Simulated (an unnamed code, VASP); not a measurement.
**SnS2 (Berndtite-2T): VASP beside the unnamed code**

Aim: how closely do two programs agree when they are given the same cell, functional and k mesh? The cell is taken from a series of runs on this material, whose earlier steps may have relaxed, scaled, displaced or heated it; both programs get it as it stands.

Main program and level: unnamed code; plane waves, with VASP 6.6.1 beside it; PBE with D3(BJ).

## Step 1: The starting structure

Symmetry: P-3m1, No. 164, trigonal system. Conventional cell: a = 3.673 Å, b = 3.673 Å, c = 5.749 Å, α = 90.00°, β = 90.00°, γ = 120.00°. Nearest to S lie 3 Sn at 2.58 Å. Nearest to Sn lie 6 S at 2.58 Å. Farther neighbours and most contacts between anions are not listed.

## Step 2: VASP: zone-centre phonons, PBE with D3(BJ)

Second derivatives magnify differences that forces hide, and they need a tight electronic threshold.

Lines of VASP's logs that name or quote its potential files are left out.

File INCAR:

```
SYSTEM = SnS2
PREC = Accurate
ENCUT = 500
EDIFF = 1E-08
NELM = 120
ISMEAR = 0
SIGMA = 0.01
LREAL = .FALSE.
ALGO = Normal
GGA = PE
IVDW = 12
NBANDS = 19
LORBIT = 11
LWAVE = .FALSE.
LCHARG = .FALSE.
ISIF = 2
IBRION = 6
NFREE = 2
POTIM = 0.015
NSW = 1
LASPH = .TRUE.
GGA_COMPAT = .FALSE.
EFERMI = MIDGAP
KPAR = 2
```

File POSCAR:

```
SnS2
1.0
    3.6727294247      0.0000000000      0.0000000000
   -1.8363647124      3.1806769830      0.0000000000
    0.0000000000      0.0000000000      5.7485823737
S Sn
2 1
Direct
    0.3333333333      0.6666666667      0.2566787032
    0.6666666667      0.3333333333      0.7433212968
    0.0000000000      0.0000000000      0.0000000000
```

File KPOINTS:

```
Automatic mesh
0
Gamma
12 12 8
0 0 0
```

PAW data sets: S and Sn_d (PBE family, release 64).

Command:

```console
mpirun -np 2 vasp_std
```

Numbers of over 12 decimals in the logs are rounded to 6 here.

Log:

```text
[banner, memory and clock lines left out]
running    2 mpi-ranks, on    1 nodes
 distrk:  each k-point on    1 cores,    2 groups
 distr:  one band on    1 cores,    1 groups

 POSCAR found type information on POSCAR S Sn
 POSCAR found :  2 types and       3 ions
 LDA part: xc-table for (Slater+PW92), standard interpolation
 POSCAR, INCAR and KPOINTS ok, starting setup
 FFT: planning ... GRIDC
 FFT: planning ... GRID_SOFT
 FFT: planning ... GRID
 WAVECAR not read
 entering main loop
       N       E                     dE             d eps       ncg     rms          rms(c)
DAV:   1     0.208658986668E+03    0.20866E+03   -0.12323E+04  5034   0.160E+03
DAV:   2     0.105564334237E+02   -0.19810E+03   -0.19139E+03  5341   0.403E+02
DAV:   3    -0.127534869411E+02   -0.23310E+02   -0.22682E+02  6107   0.120E+02
DAV:   4    -0.136202695072E+02   -0.86678E+00   -0.86439E+00  6159   0.239E+01
DAV:   5    -0.136439789094E+02   -0.23709E-01   -0.23705E-01  7223   0.405E+00    0.866E+00
DAV:   6    -0.131669012984E+02    0.47708E+00   -0.10243E+00  7562   0.111E+01    0.626E+00
DAV:   7    -0.131443238777E+02    0.22577E-01   -0.28543E-01  5995   0.340E+00    0.211E+00
DAV:   8    -0.131440082578E+02    0.31562E-03   -0.26671E-02  6610   0.161E+00    0.646E-01
DAV:   9    -0.131444125056E+02   -0.40425E-03   -0.28351E-03  5790   0.410E-01    0.161E-01
DAV:  10    -0.131444069550E+02    0.55506E-05   -0.37175E-04  6443   0.136E-01    0.742E-02
DAV:  11    -0.131444605601E+02   -0.53605E-04   -0.80428E-05  5434   0.558E-02    0.235E-02
DAV:  12    -0.131444603625E+02    0.19756E-06   -0.36085E-06  6613   0.134E-02    0.154E-02
DAV:  13    -0.131444622386E+02   -0.18761E-05   -0.38264E-06  5422   0.143E-02    0.565E-03
DAV:  14    -0.131444622418E+02   -0.31741E-08   -0.97803E-08  6335   0.229E-03
   1 F= -.14137933E+02 E0= -.14137933E+02  d E =0.000000E+00
[... from here on, the cycles between the ionic steps are left out ...]
   2 F= -.14137472E+02 E0= -.14137472E+02  d E =0.000000E+00
   3 F= -.14137472E+02 E0= -.14137472E+02  d E =0.000000E+00
   4 F= -.14136717E+02 E0= -.14136717E+02  d E =0.000000E+00
   5 F= -.14136941E+02 E0= -.14136941E+02  d E =0.000000E+00
   6 F= -.14137240E+02 E0= -.14137240E+02  d E =0.000000E+00
   7 F= -.14137240E+02 E0= -.14137240E+02  d E =0.000000E+00
   8 F= -.14136036E+02 E0= -.14136036E+02  d E =0.000000E+00
 Finite differences progress:
  Degree of freedom:   4/  4
  Displacement:        1/  2
  Total:               7/  8
 bond charge predicted
       N       E                     dE             d eps       ncg     rms          rms(c)
DAV:   1    -0.131307407324E+02    0.11822E-01   -0.43392E+00  6511   0.119E+01    0.591E-01
DAV:   2    -0.131426038058E+02   -0.11863E-01   -0.13906E-01  7257   0.268E+00    0.244E-01
DAV:   3    -0.131426718869E+02   -0.68081E-04   -0.29718E-03  6014   0.460E-01    0.103E-01
DAV:   4    -0.131425949110E+02    0.76976E-04   -0.19327E-04  7328   0.102E-01    0.619E-02
DAV:   5    -0.131425595337E+02    0.35377E-04   -0.11137E-04  5823   0.785E-02    0.368E-02
DAV:   6    -0.131425616614E+02   -0.21277E-05   -0.21788E-05  6720   0.339E-02    0.292E-02
DAV:   7    -0.131425622203E+02   -0.55893E-06   -0.59244E-06  5383   0.143E-02    0.266E-03
DAV:   8    -0.131425623620E+02   -0.14164E-06   -0.49425E-07  5907   0.590E-03    0.587E-03
DAV:   9    -0.131425623718E+02   -0.98257E-08   -0.33229E-08  5789   0.133E-03
   9 F= -.14136036E+02 E0= -.14136036E+02  d E =0.000000E+00
 Finite differences progress:
  Degree of freedom:   4/  4
  Displacement:        2/  2
  Total:               8/  8
```

Parts of OUTCAR (step 2):

```text
ion  position               nearest neighbor table
   1  0.333  0.667  0.257-   3 2.58   3 2.58   3 2.58
   2  0.667  0.333  0.743-   3 2.58   3 2.58   3 2.58
   3  0.000  0.000  0.000-   1 2.58   2 2.58   2 2.58   1 2.58   2 2.58   1 2.58

  LATTYP: Found a hexagonal cell.
 ALAT       =     3.6727294247
 C/A-ratio  =     1.5652071549

 Subroutine GETGRP returns: Found 12 space group operations
 (whereof 12 operations were pure point group operations)

The static configuration has the point symmetry D_3d.

 Found    131 irreducible k-points:

   k-points           NKPTS =    131   k-points in BZ     NKDIM =    131   number of bands    NBANDS=     19

   dimension x,y,z NGX =    28 NGY =   28 NGZ =   42
   dimension x,y,z NGXF=    56 NGYF=   56 NGZF=   84

   ENCUT  =  500.0 eV  36.75 Ry    6.06 a.u.   6.70  6.70 10.48*2*pi/ulx,y,z

   NELECT =      26.0000    total number of electrons

 k-points in reciprocal lattice and weights: Automatic mesh
   0.00000000  0.00000000  0.00000000       0.001
   0.08333333  0.00000000  0.00000000       0.005
   0.16666667  0.00000000  0.00000000       0.005
   0.25000000  0.00000000  0.00000000       0.005
   0.33333333 -0.00000000  0.00000000       0.005
   0.41666667  0.00000000  0.00000000       0.005
   0.50000000  0.00000000  0.00000000       0.003
   0.08333333  0.08333333  0.00000000       0.005
   0.16666667  0.08333333  0.00000000       0.010
[...]
0.33333333  0.25000000  0.50000000       0.010
   0.33333333  0.33333333  0.50000000       0.002

 Edisp (eV)   -0.99347

 average (electrostatic) potential at core
       1 -85.5969       2 -85.6805       3-101.6761

 E-fermi :   5.6069

 k-point     1 :       0.0000    0.0000    0.0000
  band No.  band energies     occupation
    ...
      9       4.1756      2.00000
     10       4.1756      2.00000
     11       4.4322      2.00000
     12       4.4322      2.00000
     13       4.9917      2.00000
     14       6.6407      0.00000
     15       8.4351      0.00000
     16      10.2462      0.00000
     17      10.2462      0.00000
     18      13.9755      0.00000
    ...

 k-point     2 :       0.0833    0.0000    0.0000
  band No.  band energies     occupation
    ...
      9       3.4503      2.00000
     10       3.8687      2.00000
     11       4.1655      2.00000
     12       4.6014      2.00000
     13       4.9978      2.00000
     14       7.1139      0.00000
     15       8.8283      0.00000
     16      10.0349      0.00000
     17      10.3817      0.00000
     18      13.7063      0.00000
    ...

 k-point     3 :       0.1667    0.0000    0.0000
  band No.  band energies     occupation
    ...
      9       2.3147      2.00000
     10       3.4054      2.00000
     11       3.4386      2.00000
     12       4.7074      2.00000
     13       4.9274      2.00000
     14       7.6300      0.00000
     15       9.2650      0.00000
     16      10.2495      0.00000
     17      10.6792      0.00000
     18      12.7127      0.00000
    ...

 Edisp (eV)   -0.99347

  Total      -0.05567    -0.05567     0.07370     0.00000    -0.00000     0.00000
  in kB      -1.32809    -1.32809     1.75839     0.00000    -0.00000     0.00000
  external pressure =       -0.30 kB  Pullay stress =        0.00 kB

  energy-cutoff  :      500.00
  volume of cell :       67.15
      direct lattice vectors                 reciprocal lattice vectors
     3.672729425  0.000000000  0.000000000     0.272277068  0.157199239  0.000000000
    -1.836364712  3.180676983  0.000000000     0.000000000  0.314398477  0.000000000
     0.000000000  0.000000000  5.748582374     0.000000000  0.000000000  0.173955931

 POSITION                                       TOTAL-FORCE (eV/Angst)
 -----------------------------------------------------------------------------------
     -0.00000      2.12045      1.47554        -0.000000     -0.000000     -0.132975
      1.83636      1.06023      4.27304        -0.000000      0.000000     -0.120336
      0.00000      0.00000     -0.01500         0.000000     -0.000000      0.253311
 -----------------------------------------------------------------------------------
    total drift:                               -0.000000     -0.000000     -0.000952

  FREE ENERGIE OF THE ION-ELECTRON SYSTEM (eV)
  ---------------------------------------------------
  free  energy   TOTEN  =       -14.1360355560 eV

  energy  without entropy=      -14.1360355560  energy(sigma->0) =      -14.13603556

 Eigenvectors and eigenvalues of the dynamical matrix
 ----------------------------------------------------

   1 f  =    9.963889 THz    62.604962 2PiTHz  332.359567 cm-1    41.207316 meV
             X         Y         Z           dx          dy          dz
     -0.000000  2.120451  1.475539     0.000000    0.000000    0.569991
      1.836365  1.060226  4.273044    -0.000000    0.000000    0.569991
      0.000000  0.000000  0.000000    -0.000000    0.000000   -0.591795

   2 f  =    9.219276 THz    57.926420 2PiTHz  307.521950 cm-1    38.127845 meV
             X         Y         Z           dx          dy          dz
     -0.000000  2.120451  1.475539    -0.000000    0.000000   -0.707107
      1.836365  1.060226  4.273044     0.000000    0.000000    0.707107
      0.000000  0.000000  0.000000     0.000000   -0.000000    0.000000

   3 f  =    6.251630 THz    39.280152 2PiTHz  208.531941 cm-1    25.854654 meV
             X         Y         Z           dx          dy          dz
     -0.000000  2.120451  1.475539    -0.574157    0.412728    0.000000
      1.836365  1.060226  4.273044     0.574157   -0.412728   -0.000000
      0.000000  0.000000  0.000000    -0.000000   -0.000000    0.000000

   4 f  =    6.251630 THz    39.280152 2PiTHz  208.531941 cm-1    25.854654 meV
             X         Y         Z           dx          dy          dz
     -0.000000  2.120451  1.475539     0.412728    0.574157   -0.000000
      1.836365  1.060226  4.273044    -0.412728   -0.574157    0.000000
      0.000000  0.000000  0.000000    -0.000000   -0.000000    0.000000

   5 f  =    6.003048 THz    37.718262 2PiTHz  200.240124 cm-1    24.826600 meV
             X         Y         Z           dx          dy          dz
     -0.000000  2.120451  1.475539    -0.462431    0.332423    0.000000
      1.836365  1.060226  4.273044    -0.462431    0.332423   -0.000000
      0.000000  0.000000  0.000000     0.481265   -0.345962    0.000000

   6 f  =    6.003048 THz    37.718262 2PiTHz  200.240124 cm-1    24.826600 meV
             X         Y         Z           dx          dy          dz
     -0.000000  2.120451  1.475539    -0.332423   -0.462431   -0.000000
      1.836365  1.060226  4.273044    -0.332423   -0.462431    0.000000
      0.000000  0.000000  0.000000     0.345962    0.481265    0.000000

   7 f/i=    0.003490 THz     0.021928 2PiTHz    0.116414 cm-1     0.014434 meV
             X         Y         Z           dx          dy          dz
     -0.000000  2.120451  1.475539     0.035425    0.417610    0.000000
      1.836365  1.060226  4.273044     0.035425    0.417610   -0.000000
      0.000000  0.000000  0.000000     0.068077    0.802533    0.000000

   8 f/i=    0.003490 THz     0.021928 2PiTHz    0.116414 cm-1     0.014434 meV
             X         Y         Z           dx          dy          dz
     -0.000000  2.120451  1.475539     0.417610   -0.035425   -0.000000
      1.836365  1.060226  4.273044     0.417610   -0.035425    0.000000
      0.000000  0.000000  0.000000     0.802533   -0.068077    0.000000

   9 f/i=    0.005531 THz     0.034751 2PiTHz    0.184487 cm-1     0.022873 meV
             X         Y         Z           dx          dy          dz
     -0.000000  2.120451  1.475539    -0.000000    0.000000   -0.418462
      1.836365  1.060226  4.273044     0.000000    0.000000   -0.418462
      0.000000  0.000000  0.000000     0.000000    0.000000   -0.806089

 ELASTIC MODULI CONTR FROM IONIC RELAXATION (kBar)
 Direction    XX          YY          ZZ          XY          YZ          ZX
 --------------------------------------------------------------------------------
 XX        -169.8352   -164.4903   -384.4987      0.0000     29.5996     -0.0000
 YY        -164.4903   -169.8352   -384.4987      0.0000    -29.5996      0.0000
 ZZ        -384.4987   -384.4987   -884.4028      0.0000     -0.0000      0.0000
 XY           0.0000      0.0000      0.0000     -2.6724      0.0000     29.5996
 YZ          29.5996    -29.5996     -0.0000      0.0000   -327.8412      0.0000
 ZX          -0.0000      0.0000      0.0000     29.5996      0.0000   -327.8412
 --------------------------------------------------------------------------------

 total charge
# of ion       s       p       d       tot
------------------------------------------
    1        1.367   2.333   0.000   3.700
    2        1.367   2.333   0.000   3.700
    3        1.023   1.029  10.138  12.191
--------------------------------------------------
tot          3.757   5.695  10.138  19.590

[... 3 further parts left out ...]
```

CONTCAR:

```
SnS2
   1.00000000000000
     3.6727294247000000    0.0000000000000000    0.0000000000000000
    -1.8363647124000000    3.1806769830000001    0.0000000000000000
     0.0000000000000000    0.0000000000000000    5.7485823736999997
  S               Sn
     2     1
Direct
     0.3333333332999970    0.6666666667000030    0.2566787032000022
     0.6666666667000030    0.3333333332999970    0.7433212967999978
     0.0000000000000000    0.0000000000000000   -0.0026093389682690
```

Levels, forces or a CONTCAR printed for this step are those of its last displaced cell, not of the structure at rest.

(Continued in part 2 of 2.)

[Lines on the potential files, build, host, timing and source positions are cut from VASP's logs without a mark.]

[Logs are printed without paths, hosts, clocks, repeated set-up lines and the standing remarks that a program may print on its own settings, such as how far it seeks lower states.]

[Hosts, paths, dates, database ids (printed as entryN), source tags and the programs' standing remarks are cut or masked in the printed files.]

[VASP runs that did not converge can be left out without a line of their own.]
